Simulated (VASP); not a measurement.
# Hf6TaO16 (a cell with a defect) in VASP: relaxation of the atoms with PBE

Aim: the relaxation of the atoms of Hf6TaO16 (a cell with a defect) with PBE.

Program: VASP 6.6.1. These are calculated values, not measurements. Logs are shortened: lines on timing, memory, paths and dates and some standing lists are left out, and cuts for length are marked.

## (1) The cell of the first run

The cell holds a defect, 23 atoms: a = 7.192 Å, b = 7.352 Å, c = 7.330 Å, α = 58.66°, β = 60.82°, γ = 60.52°.

## (2) Relaxation of the atoms, PBE, collinear spin

File INCAR:

```
SYSTEM = Hf6TaO16
  ALGO = Normal
  EDIFF = 1E-7
  EDIFFG = -0.03
  ENCUT = 520
  GGA = PE
  GGA_COMPAT = .False.
  IBRION = 2
  ISIF = 2
  ISMEAR = 0
  ISPIN = 2
  LASPH = .True.
  LCHARG = .False.
  LMAXMIX = 4
  LORBIT = 11
  LREAL = .False.
  LWAVE = .False.
  MAGMOM = 0 0 0 0 0 0 0 0.03 0.44 0.05 0.05 0 0.08 0.01 0 0.01 0.01 0.02 0.04 0.12 0.11 0.03 0.04
  NELECT = 169.0
  NELM = 200
  NELMIN = 4
  NSW = 100
  NUPDOWN = 1.0
  PREC = Accurate
  SIGMA = 0.01
```

File KPOINTS:

```
Automatic mesh
0
Gamma
  1 1 1
  0.25 0.25 0.25
```

File POSCAR:

```
Hf6TaO16
1.0
    0.0000000000      5.0697034800      5.1017273300
    5.2943205200      0.0000000000      5.1017273300
    5.2943205200      5.0697034800      0.0000000000
Hf Ta O
6 1 16
Direct
    0.2368629000      0.0031512100      0.0294327900
    0.7694469100      0.9705672100      0.4968487900
    0.2205672100      0.0194469100      0.5131371000
    0.7205672100      0.5194469100      0.0131371000
    0.2531512100      0.4868629000      0.4805530900
    0.7531512100      0.9868629000      0.9805530900
    0.2694469100      0.4705672100      0.9968487900
    0.0426738800      0.3404727000      0.0249533900
    0.5426738800      0.8404727000      0.5249533900
    0.4080999800      0.4750466100      0.6595273000
    0.9080999800      0.9750466100      0.1595273000
    0.1116944200      0.3781448800      0.3510956400
    0.6116944200      0.8781448800      0.8510956400
    0.3409349400      0.6489043600      0.1218551200
    0.8409349400      0.1489043600      0.6218551200
    0.1281448800      0.8616944200      0.4090650600
    0.6281448800      0.3616944200      0.9090650600
    0.3989043600      0.0909349400      0.1383055800
    0.8989043600      0.5909349400      0.6383055800
    0.2250466100      0.1580999800      0.7073261200
    0.7250466100      0.6580999800      0.2073261200
    0.0904727000      0.7926738800      0.8419000200
    0.5904727000      0.2926738800      0.3419000200
```

Potentials or basis: VASP PAW PBE potentials, release 64 (Hf_pv, Ta_pv, O).

The run is started by

```console
cat potpaw_PBE.64/Hf_pv/POTCAR potpaw_PBE.64/Ta_pv/POTCAR potpaw_PBE.64/O/POTCAR > POTCAR
mpirun -np 1 vasp_std > vasp.out
```

OUTCAR:

```text
SYSTEM = Hf6TaO16
   EDIFF = 1E-7
   EDIFFG = -0.03
   ENCUT = 520
   GGA = PE
   IBRION = 2
   ISIF = 2
   ISMEAR = 0
   ISPIN = 2
   LASPH = .True.
   LORBIT = 11
   LREAL = .False.
   NELECT = 169.0
   NELM = 200
   NELMIN = 4
   NSW = 100
   NUPDOWN = 1.0
   PREC = Accurate

 ion  position               nearest neighbor table
   1  0.237  0.003  0.029-  20 2.05  14 2.13  18 2.14  11 2.15   8 2.16  16 2.26  13 2.28   2 3.44
                             7 3.44   6 3.50   5 3.50   4 3.55   3 3.55   5 3.73   6 3.73   3 3.78
   2  0.769  0.971  0.497-  23 2.05  13 2.13  16 2.14   9 2.15  11 2.16  19 2.26  15 2.28   1 3.44
                             3 3.50   4 3.50   6 3.55   5 3.55   4 3.73   3 3.73   5 3.78   6 3.78
   3  0.221  0.019  0.513-   9 2.05  16 2.13  12 2.14  22 2.15  20 2.16  15 2.26  18 2.28   5 3.44
                             6 3.44   2 3.50   7 3.50   1 3.55   2 3.73   7 3.73   1 3.78
   4  0.721  0.519  0.013-   8 2.05  17 2.13  13 2.14  23 2.15  21 2.16  14 2.26  19 2.28   6 3.44
                             5 3.44   7 3.50   2 3.50   1 3.55   7 3.73   2 3.73   1 3.78
   5  0.253  0.487  0.481-  10 2.05  19 2.13  14 2.14  20 2.15  23 2.16  12 2.26  16 2.28   3 3.44
                             4 3.44   1 3.50   7 3.55   2 3.55   1 3.73   2 3.78
   6  0.753  0.987  0.981-  11 2.05  18 2.13  15 2.14  21 2.15  22 2.16  13 2.26  17 2.28   4 3.44
                             3 3.44   1 3.50   2 3.55   7 3.55   1 3.73   2 3.78
   7  0.269  0.471  0.997-  22 2.05  12 2.13  17 2.14   8 2.15  10 2.16  18 2.26  14 2.28   1 3.44
                             4 3.50   3 3.50   5 3.55   6 3.55   3 3.73   4 3.73
   8  0.043  0.340  0.025-   4 2.05   7 2.15   1 2.16
   9  0.543  0.840  0.525-   3 2.05   2 2.15
  10  0.408  0.475  0.660-   5 2.05   7 2.16
  11  0.908  0.975  0.160-   6 2.05   1 2.15   2 2.16
  12  0.112  0.378  0.351-   7 2.13   3 2.14   5 2.26
  13  0.612  0.878  0.851-   2 2.13   4 2.14   6 2.26   1 2.28
  14  0.341  0.649  0.122-   1 2.13   5 2.14   4 2.26   7 2.28
  15  0.841  0.149  0.622-   6 2.14   3 2.26   2 2.28
  16  0.128  0.862  0.409-   3 2.13   2 2.14   1 2.26   5 2.28
  17  0.628  0.362  0.909-   4 2.13   7 2.14   6 2.28
  18  0.399  0.091  0.138-   6 2.13   1 2.14   7 2.26   3 2.28
  19  0.899  0.591  0.638-   5 2.13   2 2.26   4 2.28
  20  0.225  0.158  0.707-   1 2.05   5 2.15   3 2.16
  21  0.725  0.658  0.207-   6 2.15   4 2.16
  22  0.090  0.793  0.842-   7 2.05   3 2.15   6 2.16
  23  0.590  0.293  0.342-   2 2.05   4 2.15   5 2.16

  LATTYP: Found a face centered orthorhombic cell.
 ALAT       =    10.1394069600
 B/A-ratio  =     1.0063167107
 C/A-ratio  =     1.0443057549

  Lattice vectors:

 A1 = (  -5.2943205200,   0.0000000000,  -5.1017273300)
 A2 = (  -5.2943205200,   5.0697034800,   0.0000000000)
 A3 = (   0.0000000000,   5.0697034800,  -5.1017273300)

Analysis of symmetry for initial positions (statically):
=====================================================================
 Subroutine PRICEL returns:
 Original cell was already a primitive cell.

 Routine SETGRP: Setting up the symmetry group for a
[... 215 lines left out ...]
  external PRESSURE =      14.7677405 kB  Pullay stress =       0.0000000 kB
[... 152 lines left out ...]
  FREE ENERGIE OF THE ION-ELECTRON SYSTEM (eV)
  ---------------------------------------------------
  free  energy   TOTEN  =      -213.7319895099 eV

  energy  without entropy=     -213.7319871493  energy(sigma->0) =     -213.73198833

[... ionic steps 4 to 27 ...]

--------------------------------------- Ionic step       28  -------------------------------------------

 number of electron     169.0000000 magnetization       1.0000000

------------------------ aborting loop because EDIFF is reached ----------------------------------------
[... 109 lines left out ...]
--------------------------------------- Ionic step       30  -------------------------------------------

 number of electron     169.0000001 magnetization       1.0000000

 Free energy of the ion-electron system (eV)
  ---------------------------------------------------
  ext. energy  EPLUGINS =         0.00000000
  ---------------------------------------------------
  free energy    TOTEN  =      -214.92778521 eV

  energy without entropy =     -214.92778521  energy(sigma->0) =     -214.92778521

 E-fermi :   2.6927     XC(G=0): -11.1460

 val. band max:        2.5633234462   @ k =   0.2500   0.2500   0.2500
 cond. band min:       2.8426014529   @ k =   0.2500   0.2500   0.2500
 fundamental gap:      0.2792780066
 Fermi energy:         2.5417961165

 spin component 1

 k-point     1 :       0.2500    0.2500    0.2500
  band No.  band energies     occupation
      1     -31.9570      1.00000
      2     -31.9112      1.00000
      3     -31.8433      1.00000
      4     -27.2552      1.00000
      5     -27.1919      1.00000
      6     -27.1743      1.00000
[... 385 lines left out ...]
     95       8.1449      0.00000
     96       8.3143      0.00000
 Fermi energy:         2.6927071179

 spin component 2

 k-point     1 :       0.2500    0.2500    0.2500
  band No.  band energies     occupation
      1     -31.9584      1.00000
      2     -31.9127      1.00000
      3     -31.8449      1.00000
      4     -27.2575      1.00000
      5     -27.1934      1.00000
      6     -27.1763      1.00000
[... 385 lines left out ...]
     95       8.1631      0.00000
     96       8.3178      0.00000
 [bands above 96 left out]

------------------------ aborting loop because EDIFF is reached ----------------------------------------

  FORCE on cell =-STRESS in cart. coord.  units (eV):
  Direction    XX          YY          ZZ          XY          YZ          ZX
  --------------------------------------------------------------------------------------
  -------------------------------------------------------------------------------------
  Total       16.0663346     12.8114229     17.9461695     -0.7442783      2.1831437      0.2763847
  in kB       93.9912361     74.9493587    104.9886422     -4.3541755     12.7718226      1.6169052
  external PRESSURE =      91.3097457 kB  Pullay stress =       0.0000000 kB
[... 38 lines left out ...]
  FREE ENERGIE OF THE ION-ELECTRON SYSTEM (eV)
  ---------------------------------------------------
  free  energy   TOTEN  =      -214.9277852080 eV

  energy  without entropy=     -214.9277852080  energy(sigma->0) =     -214.92778521

 reached required accuracy - stopping structural energy minimisation

 total charge

# of ion       s       p       d       tot
------------------------------------------
    1        0.319   6.634   1.518   8.471
    2        0.320   6.644   1.502   8.465
    3        0.324   6.650   1.552   8.527
    4        0.318   6.637   1.512   8.467
    5        0.314   6.619   1.489   8.422
    6        0.325   6.608   1.566   8.499
[... 15 lines left out ...]
   22        1.566   3.532   0.000   5.098
   23        1.557   3.537   0.000   5.094
--------------------------------------------------
tot         27.310 102.572  11.297 141.178

 magnetization (x)

# of ion       s       p       d       tot
------------------------------------------
    1       -0.000  -0.000  -0.000  -0.001
    2       -0.001  -0.000  -0.010  -0.011
    3       -0.001   0.000  -0.004  -0.004
    4       -0.001  -0.000  -0.011  -0.011
    5       -0.000   0.000  -0.001  -0.001
    6       -0.001  -0.002  -0.010  -0.013
[... 15 lines left out ...]
   22        0.000   0.006   0.000   0.006
   23        0.000   0.008   0.000   0.008
--------------------------------------------------
tot          0.009   0.872  -0.038   0.843
```

OSZICAR:

```text
N       E                     dE             d eps       ncg     rms          rms(c)
DAV:   1     0.124234526452E+04    0.12423E+04   -0.96099E+04  1632   0.165E+03
DAV:   2    -0.159820819199E+03   -0.14022E+04   -0.13602E+04  1992   0.438E+02
DAV:   3    -0.254115862845E+03   -0.94295E+02   -0.93437E+02  1848   0.106E+02
[... 379 lines left out ...]
DAV:   4    -0.214927813159E+03   -0.12325E-04   -0.43705E-04  2024   0.736E-02    0.921E-02
DAV:   5    -0.214927784320E+03    0.28840E-04   -0.15078E-04  2192   0.466E-02    0.377E-02
DAV:   6    -0.214927786106E+03   -0.17857E-05   -0.59136E-05  1856   0.220E-02    0.195E-02
DAV:   7    -0.214927785169E+03    0.93634E-06   -0.10572E-05  2136   0.113E-02    0.722E-03
DAV:   8    -0.214927785208E+03   -0.38708E-07   -0.83000E-07  1744   0.366E-03
  30 F= -.21492779E+03 E0= -.21492779E+03  d E =-.441981E-03  mag=     1.0000
```

Wall time 1.9 h (1 thread of Intel Xeon Platinum 8488C (Sapphire Rapids), shared host); peak memory 0.66 GiB.

What came out:

| Item | Value |
| --- | --- |
| Free energy | -214.9278 eV |
| Energy gained by relaxing | 145.0 meV/atom |
| Ionic steps | 30 |
| Largest force after relaxing | 0.026 eV/Å |
| Net moment | 1.00 μB per cell |
| Site moments | Hf -0.00, -0.01 (each value once); Ta -0.00; O +0.02, +0.23, +0.01, +0.00, +0.25, +0.28 (each value once) μB |
| Valence electrons inside the program's atomic spheres | Hf 8.47, 8.46, 8.53, 8.42, 8.50 (each value once); Ta 8.80; O 5.08, 5.03, 5.09, 5.12, 5.13, 5.06, 5.10 (each value once) |

Forces on the atoms (eV/Å):
```
Hf   0.010  0.005 -0.006
Hf  -0.007 -0.009  0.002
Hf  -0.003 -0.002 -0.009
Hf   0.010 -0.002 -0.008
Hf  -0.005 -0.007 -0.004
Hf   0.002 -0.001 -0.004
Ta   0.016  0.005 -0.001
O    0.002 -0.006 -0.005
O   -0.008 -0.005  0.025
O   -0.005  0.013 -0.002
O   -0.002 -0.001 -0.022
O   -0.004  0.001  0.005
O    0.004  0.009  0.011
O    0.014 -0.008  0.013
O   -0.004 -0.005  0.009
O   -0.007 -0.005 -0.005
O    0.005 -0.003 -0.004
O   -0.018  0.015  0.001
O    0.012 -0.010  0.007
O   -0.009 -0.010 -0.010
O   -0.006  0.003  0.004
O   -0.011  0.013  0.011
O    0.014  0.010 -0.010
```

The path:
```tsv
step	energy change (eV)	largest force (eV/Å)	pressure (GPa)
1	0.0000	3.3750	1.48
2	-2.0584	1.5190	5.48
3	-2.1403	1.4762	6.92
4	-2.7013	0.7718	8.73
5	-2.7168	0.9201	9.18
6	-2.9466	0.7387	9.61
7	-2.9691	0.9291	9.88
8	-3.1246	0.7230	9.84
9	-3.1301	0.9924	9.86
10	-3.2076	0.6559	9.46
11	-3.2098	0.5383	9.50
12	-3.2544	0.4239	9.50
13	-3.2553	0.5317	9.51
14	-3.2893	0.2743	9.46
15	-3.2924	0.3763	9.45
16	-3.3136	0.2016	9.53
17	-3.3136	0.2031	9.53
18	-3.3232	0.1377	9.44
19	-3.3232	0.1377	9.44
20	-3.3288	0.0905	9.36
21	-3.3289	0.0997	9.34
22	-3.3319	0.0699	9.29
23	-3.3321	0.1106	9.27
24	-3.3336	0.1445	9.16
25	-3.3337	0.1052	9.18
26	-3.3349	0.0704	9.12
27	-3.3349	0.0605	9.12
28	-3.3356	0.0552	9.11
29	-3.3356	0.0517	9.11
30	-3.3361	0.0265	9.13
```

Final structure:
```yaml
crystal:
  lattice:
    - [0.00000, 5.06970, 5.10173]
    - [5.29432, 0.00000, 5.10173]
    - [5.29432, 5.06970, 0.00000]
  atoms:
    - { symbol: Hf, position: [0.23997, 0.01766, 0.01612] }
    - { symbol: Hf, position: [0.78632, 0.97091, 0.48819] }
    - { symbol: Hf, position: [0.22726, 0.02087, 0.49782] }
    - { symbol: Hf, position: [0.71829, 0.52862, 0.00856] }
    - { symbol: Hf, position: [0.24533, 0.48385, 0.48027] }
    - { symbol: Hf, position: [0.76625, 0.01250, 0.95997] }
    - { symbol: Ta, position: [0.28108, 0.46404, 0.99304] }
    - { symbol: O, position: [0.02375, 0.32394, 0.08034] }
    - { symbol: O, position: [0.53612, 0.87949, 0.51994] }
    - { symbol: O, position: [0.35545, 0.40501, 0.72975] }
    - { symbol: O, position: [0.91234, 0.97729, 0.15648] }
    - { symbol: O, position: [0.16270, 0.36300, 0.32949] }
    - { symbol: O, position: [0.57870, 0.89876, 0.82984] }
    - { symbol: O, position: [0.34001, 0.65612, 0.11199] }
    - { symbol: O, position: [0.86585, 0.10607, 0.62362] }
    - { symbol: O, position: [0.15623, 0.84688, 0.39394] }
    - { symbol: O, position: [0.61015, 0.36074, 0.93054] }
    - { symbol: O, position: [0.40834, 0.08890, 0.13046] }
    - { symbol: O, position: [0.91234, 0.60292, 0.67360] }
    - { symbol: O, position: [0.17064, 0.16155, 0.72344] }
    - { symbol: O, position: [0.71081, 0.71176, 0.14475] }
    - { symbol: O, position: [0.12083, 0.76879, 0.84385] }
    - { symbol: O, position: [0.58636, 0.29920, 0.35257] }
```

Caveat: the k points lie up to 0.53 Å⁻¹ apart; the cell carries a net charge on a neutralising background, which shifts energy and pressure; the cell is charged against a uniform background, so pressure and absolute levels hang on convention; spin-orbit coupling is left out, which moves the levels of the heavy elements; the total moment is fixed, so each spin has its own Fermi level and the state may be an excited one.
